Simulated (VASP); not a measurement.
# LaTl3 (Pm-3m) in VASP: relaxation of cell and atoms with r2SCAN

Aim: the relaxation of cell and atoms of LaTl3 with r2SCAN.

Program: VASP 6.6.1. These are calculated values, not measurements. Logs are shortened: lines on timing, memory, paths and dates and some standing lists are left out, and cuts for length are marked.

## 1. The cell of the first run

Symmetry: Pm-3m, No. 221, cubic system. The conventional cell has a = 4.799 Å, b = 4.799 Å, c = 4.799 Å, α = 90.00°, β = 90.00°, γ = 90.00°. La (site symmetry m-3m) has 12 Tl at 3.39 Å within 4.5 Å. Within 4.5 Å of Tl (site symmetry 4/mmm) lie 4 La at 3.39 Å and 8 Tl at 3.39 Å.

## 2. Relaxation of cell and atoms, r2SCAN

POSCAR reads:

```
LaTl3
1.0
    4.7990000000      0.0000000000      0.0000000000
    0.0000000000      4.7990000000      0.0000000000
    0.0000000000      0.0000000000      4.7990000000
La Tl
1 3
Direct
    0.0000000000      0.0000000000      0.0000000000
    0.0000000000      0.5000000000      0.5000000000
    0.5000000000      0.0000000000      0.5000000000
    0.5000000000      0.5000000000      0.0000000000
```

INCAR.step1 reads:

```
SYSTEM = LaTl3
PREC     = Accurate       ! precision mode
ENCUT    = 600            ! plane-wave cutoff, eV
ISMEAR   = -1             ! smearing method
SIGMA    = 0.1            ! smearing width, eV
LREAL    = .False.        ! projectors in reciprocal space
LASPH    = .True.         ! aspherical terms in the spheres
NELM     = 80             ! most SCF steps
GGA      = PE             ! functional
ALGO     = Normal         ! electronic algorithm
EDIFF    = 1E-4           ! SCF threshold, eV
LWAVE    = .True.         ! write WAVECAR
LCHARG   = .False.        ! write CHGCAR
```

INCAR.step2 reads:

```
SYSTEM = LaTl3
PREC     = Accurate       ! precision mode
ENCUT    = 600            ! plane-wave cutoff, eV
EDIFF    = 1E-6           ! SCF threshold, eV
ISMEAR   = -1             ! smearing method
SIGMA    = 0.1            ! smearing width, eV
LREAL    = .False.        ! projectors in reciprocal space
LASPH    = .True.         ! aspherical terms in the spheres
NELM     = 80             ! most SCF steps
ALGO     = Normal         ! electronic algorithm
ISIF     = 3              ! what is computed and relaxed
LWAVE    = .False.        ! write WAVECAR
LCHARG   = .False.        ! write CHGCAR
METAGGA  = R2SCAN         ! meta-GGA
LMIXTAU  = .True.       
IBRION   = 2              ! ionic algorithm
NSW      = 80             ! ionic steps
EDIFFG   = -0.01          ! ionic threshold
ISTART   = 1
```

KPOINTS reads:

```
Automatic mesh
0
Gamma
  7 7 7
  0 0 0
```

Potentials or basis: VASP PAW PBE potentials, release 64 (La, Tl_d).

The run is started by

```sh
cat potpaw_PBE.64/La/POTCAR potpaw_PBE.64/Tl_d/POTCAR > POTCAR
cp INCAR.step1 INCAR
mpirun -np 1 vasp_std > vasp.out
cp INCAR.step2 INCAR
mpirun -np 1 vasp_std > vasp.out
```

OUTCAR:

```text
SYSTEM = LaTl3
   PREC = Accurate
   ENCUT = 600
   EDIFF = 1E-6
   ISMEAR = -1
   LREAL = .False.
   LASPH = .True.
   NELM = 80
   ISIF = 3
   METAGGA = R2SCAN
   IBRION = 2
   NSW = 80
   EDIFFG = -0.01
   ISTART = 1

 ion  position               nearest neighbor table
   1  0.000  0.000  0.000-   2 3.39   3 3.39   4 3.39   2 3.39   3 3.39   2 3.39   4 3.39   2 3.39
                             3 3.39   4 3.39   3 3.39   4 3.39
   2  0.000  0.500  0.500-   1 3.39   3 3.39   4 3.39   1 3.39   4 3.39   1 3.39   3 3.39   1 3.39
                             3 3.39   4 3.39   4 3.39   3 3.39
   3  0.500  0.000  0.500-   1 3.39   2 3.39   4 3.39   1 3.39   4 3.39   2 3.39   4 3.39   4 3.39
                             1 3.39   2 3.39   1 3.39   2 3.39
   4  0.500  0.500  0.000-   1 3.39   2 3.39   3 3.39   2 3.39   3 3.39   1 3.39   3 3.39   3 3.39
                             1 3.39   2 3.39   2 3.39   1 3.39

  LATTYP: Found a simple cubic cell.
 ALAT       =     4.7990000000

  Lattice vectors:

 A1 = (   4.7990000000,   0.0000000000,   0.0000000000)
 A2 = (   0.0000000000,   4.7990000000,   0.0000000000)
 A3 = (   0.0000000000,   0.0000000000,   4.7990000000)

Analysis of symmetry for initial positions (statically):
=====================================================================
 Subroutine PRICEL returns:
 Original cell was already a primitive cell.

 Routine SETGRP: Setting up the symmetry group for a
 simple cubic supercell.

 Subroutine GETGRP returns: Found 48 space group operations
 (whereof 48 operations were pure point group operations)
 out of a pool of 48 trial point group operations.

The static configuration has the point symmetry O_h .

Analysis of symmetry for dynamics (positions and initial velocities):
=====================================================================
 Subroutine PRICEL returns:
 Original cell was already a primitive cell.

 Routine SETGRP: Setting up the symmetry group for a
 simple cubic supercell.

 Subroutine GETGRP returns: Found 48 space group operations
 (whereof 48 operations were pure point group operations)
 out of a pool of 48 trial point group operations.

The dynamic configuration has the point symmetry O_h .

 Subroutine INISYM returns: Found 48 space group operations
 (whereof 48 operations are pure point group operations),
 and found     1 'primitive' translations

----------------------------------------------------------------------------------------

                                     Primitive cell

  volume of cell :     110.5229

[... 79 lines left out ...]
   ISTART =      1    job   : 0-new  1-cont  2-samecut
   ICHARG =      0    charge: 1-file 2-atom 10-const
   ISPIN  =      1    spin polarized calculation?
   LNONCOLLINEAR =      F non collinear calculations
   LSORBIT =      F    spin-orbit coupling
   LASPH  =      T    aspherical Exc in radial PAW
   ENCUT  =  600.0 eV  44.10 Ry    6.64 a.u.   9.58  9.58  9.58*2*pi/ulx,y,z
   NELM   =     80;   NELMIN=  2; NELMDL=  0     # of ELM steps
   EDIFF  = 0.1E-05   stopping-criterion for ELM
   LREAL  =      F    real-space projection
   EDIFFG = -.1E-01   stopping-criterion for IOM
   NSW    =     80    number of steps for IOM
   IBRION =      2    ionic relax: 0-MD 1-quasi-New 2-CG
   NFREE  =      1    steps in history (QN), initial steepest desc. (CG)
   ISIF   =      3    stress and relaxation
   ISYM   =      2    0-nonsym 1-usesym 2-fastsym
   POTIM  = 0.5000    time-step for ionic-motion
   TEBEG  =    0.0;   TEEND  =   0.0 temperature during run
   PSTRESS=    0.0 pullay stress
   NELECT =      50.0000    total number of electrons
   NUPDOWN=      -1.0000    fix difference up-down
   EMIN   =  10.00;   EMAX   =-10.00  energy-range for DOS
   EFERMI =   0.00;   METHOD = LEGACY
   ISMEAR =    -1;   SIGMA  =   0.10  broadening in eV -4-tet -1-fermi 0-gaus
   EFERMI_NEDOS =   21; number of points for ismear=-14 and -15
   IALGO  =     38    algorithm
   IMIX   =      4    mixing-type and parameters
     AMIX     =   0.40;   BMIX     =  1.00
     AMIX_MAG =   1.60;   BMIX_MAG =  1.00
  volume/ion in A,a.u.               =      27.63       186.46
  Fermi-wavevector in a.u.,A,eV,Ry     =   1.256746  2.374905 21.489175  1.579410
  Thomas-Fermi vector in A             =   2.390439
   LORBIT       =      0    0 simple, 1 ext, 2 COOP (PROOUT), +10 PAW based schemes
   METAGGA = R2SCAN    functional components
   LHFCALC =     F    Hartree Fock is set to
   AEXX    =    0.0000 exact exchange contribution
   IVDW    =     0    specifies the selected vdW correction
   LEPSILON=     F    determine dielectric tensor
   LRPA    =     F    only Hartree local field effects (RPA)
 conjugate gradient relaxation of ions
 non-spin polarized calculation
  energy-cutoff  :      600.00
  volume of cell :      110.52
 maximum number of plane-waves:      3743
 NGX is ok and might be reduce to    40
   NGX = 19   NGY = 19   NGZ = 19

--------------------------------------- Ionic step        1  -------------------------------------------

 number of electron      50.0000014 magnetization

 Free energy of the ion-electron system (eV)
  ---------------------------------------------------
  ext. energy  EPLUGINS =         0.00000000
  ---------------------------------------------------
  free energy    TOTEN  =      -191.00564697 eV

  energy without entropy =     -190.93427501  energy(sigma->0) =     -190.96996099

------------------------ aborting loop because EDIFF is reached ----------------------------------------

  FORCE on cell =-STRESS in cart. coord.  units (eV):
  Direction    XX          YY          ZZ          XY          YZ          ZX
  --------------------------------------------------------------------------------------
  -------------------------------------------------------------------------------------
  Total        1.5204290      1.5204290      1.5204290      0.0000000      0.0000000      0.0000000
  in kB       22.0406542     22.0406542     22.0406542      0.0000000      0.0000000      0.0000000
  external PRESSURE =      22.0406542 kB  Pullay stress =       0.0000000 kB
[... 63 lines left out ...]
--------------------------------------- Ionic step        3  -------------------------------------------

 number of electron      49.9999987 magnetization

 Free energy of the ion-electron system (eV)
  ---------------------------------------------------
  ext. energy  EPLUGINS =         0.00000000
  ---------------------------------------------------
  free energy    TOTEN  =      -191.03495494 eV

  energy without entropy =     -190.95954638  energy(sigma->0) =     -190.99725066

 E-fermi :   7.5820     XC(G=0): -11.0561

 val. band max:        7.4698211242   @ k =   0.4286   0.2857   0.2857
 cond. band min:       7.5956958695   @ k =   0.2857   0.0000   0.0000
 fundamental gap:      0.1258747454
 Fermi energy:         7.5820263918

 k-point     1 :       0.0000    0.0000    0.0000
  band No.  band energies     occupation
      1     -26.5895      2.00000
      2      -9.8870      2.00000
      3      -9.8870      2.00000
      4      -9.8870      2.00000
      5      -4.7537      2.00000
      6      -4.7537      2.00000
[... 680 lines left out ...]
  FREE ENERGIE OF THE ION-ELECTRON SYSTEM (eV)
  ---------------------------------------------------
  free  energy   TOTEN  =      -191.0349549375 eV

  energy  without entropy=     -190.9595463759  energy(sigma->0) =     -190.99725066

 reached required accuracy - stopping structural energy minimisation
```

Run time: 9.1 min. Hardware: 1 thread of Intel Xeon 6975P-C (Granite Rapids), shared host; peak memory 0.33 GiB.

What came out:

| Item | Value |
| --- | --- |
| Free energy | -191.0350 eV |
| Relaxed volume | 28.75 Å³/atom |
| Relaxed cell | a = 4.863 Å, b = 4.863 Å, c = 4.863 Å, α = 90.00°, β = 90.00°, γ = 90.00° |
| Space group after relaxing (to 0.1 Å) | Pm-3m (No. 221) |
| Energy gained by relaxing | 7.3 meV/atom |
| Ionic steps | 3 |
| Pressure after relaxing | 0.0 GPa |
| Band gap on the k mesh | zero (bands 25 and 26 overlap by 1.54 eV) |

Step by step:
```csv
step,energy change (eV),largest force (eV/Å),pressure (GPa),volume (Å³)
1,0.0000,0.0000,2.20,110.52
2,-0.0255,0.0000,-0.72,116.72
3,-0.0293,0.0000,-0.02,114.98
```

Final structure:
```xyz
4
Lattice="4.8627 0.0000 0.0000 0.0000 4.8627 0.0000 0.0000 0.0000 4.8627" Properties=species:S:1:pos:R:3 pbc="T T T"
La    0.0000    0.0000    0.0000
Tl    0.0000    2.4313    2.4313
Tl    2.4313    0.0000    2.4313
Tl    2.4313    2.4313    0.0000
```

Caveat: the PAW data sets were made with another functional, which shifts forces and pressure a little; spin-orbit coupling is left out, which moves the levels of the heavy elements. Zero-point motion and thermal expansion aren't in these numbers.

The gap in the log of VASP goes by the Fermi energy; the results here count the filled bands.